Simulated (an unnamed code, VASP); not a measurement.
## Cross-check of MoSe2 between VASP and the unnamed code

One calculation is typed for both programs; each brings its own data sets. How far apart do they land? The cell is taken from a series of runs on this material, whose earlier steps may have relaxed, scaled, displaced or heated it; both programs get it as it stands.

Method: plane waves, with VASP 6.6.1 beside it; PBEsol, in the unnamed code.

**1. Set-up**

The structure is hexagonal, space group P6_3/mmc (No. 194). The conventional cell has a = 3.269 Å, b = 3.269 Å, c = 13.111 Å, α = 90.00°, β = 90.00°, γ = 120.00°. Nearest to Mo lie 6 Se at 2.52 Å. Nearest to Se lie 3 Mo at 2.52 Å. Farther neighbours and most contacts between anions are not listed.

**2. VASP: dielectric response, PBEsol**

The response to a field tests empty states and converges slowly with the mesh.

Lines of VASP's logs that name or quote its potential files are left out.

INCAR reads:

```
SYSTEM = MoSe2
PREC = Accurate
ENCUT = 400
EDIFF = 1E-08
NELM = 120
ISMEAR = 0
SIGMA = 0.01
LREAL = .FALSE.
ALGO = Normal
GGA = PS
NBANDS = 32
LASPH = .TRUE.
LORBIT = 11
LWAVE = .FALSE.
LCHARG = .FALSE.
ISIF = 2
LEPSILON = .TRUE.
GGA_COMPAT = .FALSE.
EFERMI = MIDGAP
KPAR = 2
```

POSCAR reads:

```
MoSe2
1.0
    3.2685745098      0.0000000000      0.0000000000
   -1.6342872549      2.8306685596      0.0000000000
    0.0000000000      0.0000000000     13.1105513199
Mo Se
2 4
Direct
    0.6666666667      0.3333333333      0.7500000000
    0.3333333333      0.6666666667      0.2500000000
    0.6666666667      0.3333333333      0.3769851431
    0.3333333333      0.6666666667      0.8769851431
    0.6666666667      0.3333333333      0.1230148569
    0.3333333333      0.6666666667      0.6230148569
```

KPOINTS reads:

```
Automatic mesh
0
Gamma
8 8 2
0 0 0
```

PAW data sets: Mo_sv and Se (PBE family, release 64).

Command:

```console
$ mpirun -np 2 vasp_std
```

Numbers of over 12 decimals in the logs are rounded to 6 here.

Output:

```text
[banner, memory and clock lines left out]
running    2 mpi-ranks, on    1 nodes
 distrk:  each k-point on    1 cores,    2 groups
 distr:  one band on    1 cores,    1 groups

 POSCAR found type information on POSCAR MoSe
 POSCAR found :  2 types and       6 ions
|                                                                             |
|               ----> ADVICE to this user running VASP <----                  |
|                                                                             |
|     You enforced a specific xc type in the INCAR file but a different       |
|     [... a line on the potential file left out ...]
|     I HOPE YOU KNOW WHAT YOU ARE DOING!                                     |
|                                                                             |

 LDA part: xc-table for (Slater+PW92), standard interpolation
 POSCAR, INCAR and KPOINTS ok, starting setup
 FFT: planning ... GRIDC
 FFT: planning ... GRID_SOFT
 FFT: planning ... GRID
 WAVECAR not read
 entering main loop
       N       E                     dE             d eps       ncg     rms          rms(c)
DAV:   1     0.372238557914E+03    0.37224E+03   -0.25604E+04  1456   0.124E+03
DAV:   2    -0.257426304681E+02   -0.39798E+03   -0.38705E+03  1632   0.337E+02
DAV:   3    -0.450117752113E+02   -0.19269E+02   -0.19104E+02  1640   0.654E+01
DAV:   4    -0.453641632779E+02   -0.35239E+00   -0.35144E+00  1560   0.848E+00
DAV:   5    -0.453710133670E+02   -0.68501E-02   -0.68457E-02  1648   0.108E+00    0.272E+01
DAV:   6    -0.439876954524E+02    0.13833E+01   -0.13689E+01  1384   0.200E+01    0.758E+00
DAV:   7    -0.436424860846E+02    0.34521E+00   -0.87399E+00  1416   0.138E+01    0.695E+00
DAV:   8    -0.432606417746E+02    0.38184E+00   -0.14231E+00  1552   0.628E+00    0.179E+00
DAV:   9    -0.432624613943E+02   -0.18196E-02   -0.12835E-01  1592   0.171E+00    0.102E+00
DAV:  10    -0.432578255606E+02    0.46358E-02   -0.27309E-02  1600   0.986E-01    0.132E-01
DAV:  11    -0.432579793400E+02   -0.15378E-03   -0.97328E-04  1592   0.161E-01    0.660E-02
DAV:  12    -0.432579408419E+02    0.38498E-04   -0.28665E-04  1592   0.954E-02    0.178E-02
DAV:  13    -0.432579493176E+02   -0.84758E-05   -0.35288E-05  1544   0.299E-02    0.146E-02
DAV:  14    -0.432579493607E+02   -0.43084E-07   -0.74137E-06  1640   0.139E-02    0.222E-03
DAV:  15    -0.432579494117E+02   -0.51017E-07   -0.26888E-07  1432   0.249E-03    0.310E-03
DAV:  16    -0.432579494140E+02   -0.22919E-08   -0.13967E-07  1624   0.203E-03    0.359E-04
DAV:  17    -0.432579494144E+02   -0.33742E-09   -0.47793E-09   968   0.330E-04
   1 F= -.43257949E+02 E0= -.43257949E+02  d E =0.000000E+00
 Linear response reoptimize wavefunctions to high precision
DAV:   1    -0.432579494206E+02   -0.62573E-08   -0.12155E-09   968   0.142E-04
DAV:   2    -0.432579494206E+02   -0.18190E-11   -0.20244E-10   880   0.590E-05
 Linear response G [H, r] |phi>, progress :
  Direction:   1
       N       E                     dE             d eps       ncg     rms
RMM:   1    -0.269109625376E+03   -0.26911E+03    0.45774E+02  2221   0.217E+02
RMM:   2    -0.245929785862E+03    0.23180E+02   -0.15052E+02  2031   0.515E+01
RMM:   3    -0.247958356870E+03   -0.20286E+01   -0.11938E+01  2410   0.121E+01
RMM:   4    -0.248086940825E+03   -0.12858E+00   -0.95782E-01  2524   0.273E+00
RMM:   5    -0.248095479593E+03   -0.85388E-02   -0.88819E-02  2613   0.871E-01
RMM:   6    -0.248096889510E+03   -0.14099E-02   -0.11272E-02  2613   0.300E-01
RMM:   7    -0.248096966407E+03   -0.76897E-04    0.16174E-03  2715   0.683E-02
RMM:   8    -0.248096981615E+03   -0.15208E-04   -0.70507E-04  2757   0.253E-02
RMM:   9    -0.248096984059E+03   -0.24437E-05   -0.12119E-03  2736   0.130E-02
RMM:  10    -0.248096985409E+03   -0.13504E-05   -0.37978E-04  2741   0.854E-03
RMM:  11    -0.248096984653E+03    0.75673E-06   -0.17562E-04  2666   0.685E-03
RMM:  12    -0.248096984133E+03    0.51948E-06   -0.11325E-04  2634   0.615E-03
RMM:  13    -0.248096983940E+03    0.19338E-06    0.31170E-06  2533   0.588E-03
RMM:  14    -0.248096984348E+03   -0.40850E-06   -0.12195E-04  2410   0.575E-03
RMM:  15    -0.248096983209E+03    0.11389E-05    0.30378E-05  2284   0.569E-03
 Linear response G [H, r] |phi>, progress :
  Direction:   2
       N       E                     dE             d eps       ncg     rms
RMM:   1    -0.274302510765E+03   -0.27430E+03    0.36395E+02  2251   0.218E+02
RMM:   2    -0.259647703410E+03    0.14655E+02   -0.16437E+02  2049   0.520E+01
RMM:   3    -0.261956026334E+03   -0.23083E+01   -0.15195E+01  2392   0.126E+01
RMM:   4    -0.261994996415E+03   -0.38970E-01   -0.14275E+00  2561   0.299E+00
RMM:   5    -0.261997829183E+03   -0.28328E-02   -0.11793E-01  2642   0.928E-01
RMM:   6    -0.261999128887E+03   -0.12997E-02   -0.14561E-02  2704   0.313E-01
[...]
RMM:   6    -0.255800176032E+03   -0.11943E-02   -0.14136E-02  2544   0.301E-01
RMM:   7    -0.255800233108E+03   -0.57076E-04   -0.42694E-03  2609   0.702E-02
RMM:   8    -0.255800275897E+03   -0.42789E-04    0.16593E-03  2554   0.260E-02
RMM:   9    -0.255800291786E+03   -0.15889E-04   -0.17305E-03  2585   0.145E-02
RMM:  10    -0.255800295342E+03   -0.35553E-05   -0.10840E-03  2524   0.105E-02
RMM:  11    -0.255800295468E+03   -0.12666E-06   -0.10053E-03  2504   0.904E-03
[...]
dielectric tensor                  component  2 :    -1.279    17.482     0.000
 Linear response to external field (no local field effect), progress :
  Direction:   3
       N       E                     dE             d eps       ncg     rms          rms(c)
RMM:   1    -0.319475139264E+01   -0.31948E+01   -0.15940E+01  2686   0.737E+00
RMM:   2    -0.346677880157E+01   -0.27203E+00   -0.17891E-01  2047   0.129E+00
RMM:   3    -0.347105755098E+01   -0.42787E-02   -0.17542E-02  2149   0.248E-01
RMM:   4    -0.347120468338E+01   -0.14713E-03   -0.79677E-04  2224   0.545E-02
RMM:   5    -0.347121801121E+01   -0.13328E-04   -0.68610E-05  2260   0.147E-02
RMM:   6    -0.347121882226E+01   -0.81105E-06   -0.76187E-06  2035   0.443E-03
RMM:   7    -0.347121888991E+01   -0.67652E-07   -0.37568E-06  1848   0.192E-03
RMM:   8    -0.347121892720E+01   -0.37287E-07   -0.45604E-06  1719   0.120E-03
RMM:   9    -0.347121890680E+01    0.20401E-07   -0.17089E-05  1518   0.104E-03
RMM:  10    -0.347121889322E+01    0.13579E-07   -0.12768E-07  1302   0.101E-03
RMM:  11    -0.347121890071E+01   -0.74870E-08   -0.67428E-07  1198   0.101E-03
RMM:  12    -0.347121890729E+01   -0.65830E-08    0.23960E-06  1188   0.100E-03
 change of polarisation eV/A/(eV/A) component  3 :    -0.000     0.000     6.942
 dielectric tensor                  component  3 :    -0.000     0.000    11.356
 Linear response to external field, progress :
  Direction:   1
       N       E                     dE             d eps       ncg     rms          rms(c)
RMM:   1    -0.502020326379E+01   -0.50202E+01   -0.31393E+01  5880   0.791E+00
RMM:   2    -0.546545247237E+01   -0.44525E+00   -0.36045E-01  4415   0.151E+00    0.436E+00
RMM:   3    -0.531120180687E+01    0.15425E+00   -0.21733E-01  4380   0.232E+00    0.233E+00
RMM:   4    -0.544938964103E+01   -0.13819E+00   -0.15367E-01  4463   0.221E+00    0.444E-01
RMM:   5    -0.549091000617E+01   -0.41520E-01   -0.32561E-03  4523   0.509E-01    0.676E-02
RMM:   6    -0.549354274908E+01   -0.26327E-02   -0.58780E-03  4621   0.122E-01    0.380E-02
RMM:   7    -0.549324931964E+01    0.29343E-03    0.18419E-03  4511   0.491E-02    0.133E-02
RMM:   8    -0.549413563362E+01   -0.88631E-03    0.62821E-05  4662   0.216E-02    0.392E-03
RMM:   9    -0.549441554173E+01   -0.27991E-03   -0.86604E-05  4730   0.776E-03    0.132E-03
RMM:  10    -0.549441056220E+01    0.49795E-05    0.86958E-05  5020   0.261E-03    0.377E-04
RMM:  11    -0.549444332086E+01   -0.32759E-04    0.30148E-05  4840   0.116E-03    0.132E-04
RMM:  12    -0.549444615695E+01   -0.28361E-05    0.27205E-05  4837   0.729E-04    0.493E-05
RMM:  13    -0.549444709311E+01   -0.93616E-06    0.37736E-05  4261   0.593E-04    0.158E-05
RMM:  14    -0.549444605181E+01    0.10413E-05    0.38088E-05  2710   0.544E-04    0.492E-06
 change of polarisation eV/A/(eV/A) component  1 :    10.365    -0.241    -0.000
 dielectric tensor                  component  1 :    16.461    -0.360    -0.000
 Linear response to external field, progress :
  Direction:   2
       N       E                     dE             d eps       ncg     rms          rms(c)
RMM:   1    -0.502618022554E+01   -0.50262E+01   -0.31452E+01  5948   0.790E+00
RMM:   2    -0.546582451622E+01   -0.43964E+00   -0.36038E-01  4412   0.150E+00    0.436E+00
RMM:   3    -0.530811750161E+01    0.15771E+00   -0.18110E-01  4331   0.231E+00    0.233E+00
RMM:   4    -0.545038598774E+01   -0.14227E+00   -0.16299E-01  4420   0.221E+00    0.446E-01
RMM:   5    -0.548867708335E+01   -0.38291E-01    0.60788E-03  4523   0.515E-01    0.990E-02
RMM:   6    -0.549425765175E+01   -0.55806E-02   -0.13955E-02  4523   0.140E-01    0.416E-02
RMM:   7    -0.549324736936E+01    0.10103E-02    0.38329E-04  4528   0.554E-02    0.131E-02
RMM:   8    -0.549410138820E+01   -0.85402E-03    0.38073E-04  4786   0.206E-02    0.432E-03
RMM:   9    -0.549436714339E+01   -0.26576E-03   -0.25856E-04  4724   0.628E-03    0.187E-03
RMM:  10    -0.549439628963E+01   -0.29146E-04    0.96297E-05  4731   0.297E-03    0.615E-04
RMM:  11    -0.549442567498E+01   -0.29385E-04    0.51705E-05  4908   0.137E-03    0.270E-04
RMM:  12    -0.549444820737E+01   -0.22532E-04    0.36468E-05  4818   0.911E-04    0.632E-05
RMM:  13    -0.549445031565E+01   -0.21083E-05    0.40056E-05  4445   0.608E-04    0.244E-05
RMM:  14    -0.549444967457E+01    0.64108E-06    0.38935E-05  3118   0.541E-04    0.101E-05
RMM:  15    -0.549444970225E+01   -0.27679E-07    0.38729E-05  2509   0.529E-04    0.263E-06
 change of polarisation eV/A/(eV/A) component  2 :    -0.235    10.365    -0.000
 dielectric tensor                  component  2 :    -0.350    16.461    -0.000
 Linear response to external field, progress :
  Direction:   3
       N       E                     dE             d eps       ncg     rms          rms(c)
RMM:   1    -0.319475139264E+01   -0.31948E+01   -0.15940E+01  2686   0.737E+00
RMM:   2    -0.346677433888E+01   -0.27202E+00   -0.17885E-01  2042   0.129E+00    0.435E+00
RMM:   3    -0.236270109643E+01    0.11041E+01   -0.46843E+00  2089   0.506E+00    0.141E+00
RMM:   4    -0.232972830327E+01    0.32973E-01   -0.62553E-01  2188   0.158E+00    0.855E-01
RMM:   5    -0.236091604910E+01   -0.31188E-01   -0.10851E-01  1968   0.105E+00    0.319E-01
RMM:   6    -0.236905522684E+01   -0.81392E-02   -0.22512E-02  2034   0.400E-01    0.124E-01
RMM:   7    -0.237755105122E+01   -0.84958E-02   -0.35704E-03  2188   0.141E-01    0.296E-02
RMM:   8    -0.237584423317E+01    0.17068E-02   -0.43226E-04  2192   0.378E-02    0.103E-02
RMM:   9    -0.237595562100E+01   -0.11139E-03    0.73549E-06  2291   0.135E-02    0.432E-03
RMM:  10    -0.237593529833E+01    0.20323E-04    0.38078E-05  2239   0.489E-03    0.193E-03
RMM:  11    -0.237592827543E+01    0.70229E-05    0.49175E-05  2303   0.218E-03    0.975E-04
RMM:  12    -0.237592919417E+01   -0.91874E-06    0.61419E-05  2283   0.221E-03    0.525E-04
RMM:  13    -0.237593974216E+01   -0.10548E-04    0.36152E-05  2175   0.102E-03    0.202E-04
RMM:  14    -0.237594053215E+01   -0.78998E-06    0.16458E-05  2249   0.711E-04    0.400E-05
RMM:  15    -0.237594004913E+01    0.48301E-06    0.33811E-05  2066   0.599E-04    0.207E-05
RMM:  16    -0.237593947875E+01    0.57039E-06    0.35889E-05  1351   0.557E-04    0.683E-06
 change of polarisation eV/A/(eV/A) component  3 :    -0.000     0.000     4.495
 dielectric tensor                  component  3 :    -0.000     0.000     7.706
 Born effective charges drift removed
```

OUTCAR, selected parts (step 2):

```text
ion  position               nearest neighbor table
   1  0.667  0.333  0.750-   4 2.52   6 2.52   4 2.52   6 2.52   4 2.52   6 2.52
   2  0.333  0.667  0.250-   3 2.52   5 2.52   3 2.52   5 2.52   3 2.52   5 2.52
   3  0.667  0.333  0.377-   2 2.52   2 2.52   2 2.52
   4  0.333  0.667  0.877-   1 2.52   1 2.52   1 2.52
   5  0.667  0.333  0.123-   2 2.52   2 2.52   2 2.52
   6  0.333  0.667  0.623-   1 2.52   1 2.52   1 2.52

  LATTYP: Found a hexagonal cell.
 ALAT       =     3.2685745098
 C/A-ratio  =     4.0110914653

 Subroutine GETGRP returns: Found 24 space group operations
 (whereof 12 operations were pure point group operations)

The static configuration has the point symmetry D_3d.
 The point group associated with its full space group is D_6h.

 Found     20 irreducible k-points:

   k-points           NKPTS =     20   k-points in BZ     NKDIM =     20   number of bands    NBANDS=     32

   dimension x,y,z NGX =    24 NGY =   24 NGZ =   90
   dimension x,y,z NGXF=    48 NGYF=   48 NGZF=  180

   ENCUT  =  400.0 eV  29.40 Ry    5.42 a.u.   5.33  5.33 21.38*2*pi/ulx,y,z

   NELECT =      52.0000    total number of electrons

 k-points in reciprocal lattice and weights: Automatic mesh
   0.00000000  0.00000000  0.00000000       0.008
   0.12500000  0.00000000  0.00000000       0.047
   0.25000000  0.00000000  0.00000000       0.047
   0.37500000  0.00000000  0.00000000       0.047
   0.50000000  0.00000000  0.00000000       0.023
   0.12500000  0.12500000  0.00000000       0.047
   0.25000000  0.12500000  0.00000000       0.094
   0.37500000  0.12500000  0.00000000       0.094
   0.25000000  0.25000000  0.00000000       0.047
[...]
0.25000000  0.25000000  0.50000000       0.047
   0.37500000  0.25000000  0.50000000       0.047

 average (electrostatic) potential at core
       1 -75.3435       2 -75.3435       3 -52.0039       4 -52.0039       5 -52.0039
       6 -52.0039

  Total        0.0631658      0.0631658      0.1104501      0.0000000      0.0000000      0.0000000
  in kB        0.8343041      0.8343041      1.4588422      0.0000000      0.0000000      0.0000000
  external PRESSURE =       1.0424835 kB  Pullay stress =       0.0000000 kB

  energy-cutoff  :      400.00
  volume of cell :      121.30
      direct lattice vectors                 reciprocal lattice vectors
     3.268574510  0.000000000  0.000000000     0.305943768  0.176636717  0.000000000
    -1.634287255  2.830668560  0.000000000     0.000000000  0.353273433  0.000000000
     0.000000000  0.000000000 13.110551320     0.000000000  0.000000000  0.076274443

 POSITION                                       TOTAL-FORCE (eV/Angst)
 -----------------------------------------------------------------------------------
      1.63429      0.94356      9.83291        -0.000000     -0.000000     -0.000000
     -0.00000      1.88711      3.27764         0.000000      0.000000     -0.000000
      1.63429      0.94356      4.94248        -0.000000      0.000000      0.043743
     -0.00000      1.88711     11.49776         0.000000     -0.000000      0.043743
      1.63429      0.94356      1.61279        -0.000000      0.000000     -0.043743
     -0.00000      1.88711      8.16807         0.000000     -0.000000     -0.043743
 -----------------------------------------------------------------------------------
    total drift:                               -0.000000      0.000000     -0.000000

 MACROSCOPIC STATIC DIELECTRIC TENSOR (including local field effects in DFT)
 ------------------------------------------------------
          16.461488    -0.000000     0.000000
          -0.000000    16.461488     0.000000
           0.000000    -0.000000     7.705885
 ------------------------------------------------------

 PIEZOELECTRIC TENSOR (including local field effects)  for field in x, y, z        (C/m^2)
          XX          YY          ZZ          XY          YZ          ZX
  --------------------------------------------------------------------------------
  x     0.00000     0.00000     0.00000     0.00000     0.00000     0.00000
  y     0.00000     0.00000     0.00000     0.00000     0.00000     0.00000
  z     0.00000     0.00000     0.00000     0.00000     0.00000     0.00000

 BORN EFFECTIVE CHARGES (including local field effects) (in |e|, cummulative output)
 ---------------------------------------------------------------------------------
 ion    1
    1    -1.86381     0.00000    -0.00000
    2     0.00000    -1.86381     0.00000
    3     0.00000    -0.00000    -0.97326
 ion    2
    1    -1.86381     0.00000    -0.00000
    2     0.00000    -1.86381     0.00000
    3     0.00000    -0.00000    -0.97326
 ion    3
    1     0.93191     0.00000     0.00000
    2     0.00000     0.93191     0.00000
    3     0.00000    -0.00000     0.48663
 ion    4
    1     0.93191     0.00000     0.00000
    2     0.00000     0.93191     0.00000
    3    -0.00000     0.00000     0.48663
 ion    5
    1     0.93191     0.00000     0.00000
    2     0.00000     0.93191     0.00000
    3    -0.00000     0.00000     0.48663
 ion    6
    1     0.93191     0.00000     0.00000
    2     0.00000     0.93191    -0.00000
    3    -0.00000    -0.00000     0.48663
```

This run has no spin polarisation, so a moment on Mo, if there is one, isn't seen.

[end of part 1 of 2]

[Lines on the potential files, build, host, timing and source positions are cut from VASP's logs without a mark.]

[Logs are printed without paths, hosts, clocks, repeated set-up lines and the standing remarks that a program may print on its own settings, such as how far it seeks lower states.]

[Hosts, paths, dates, database ids (printed as entryN), source tags and the programs' standing remarks are cut or masked in the printed files.]

[VASP runs that did not converge can be left out without a line of their own.]
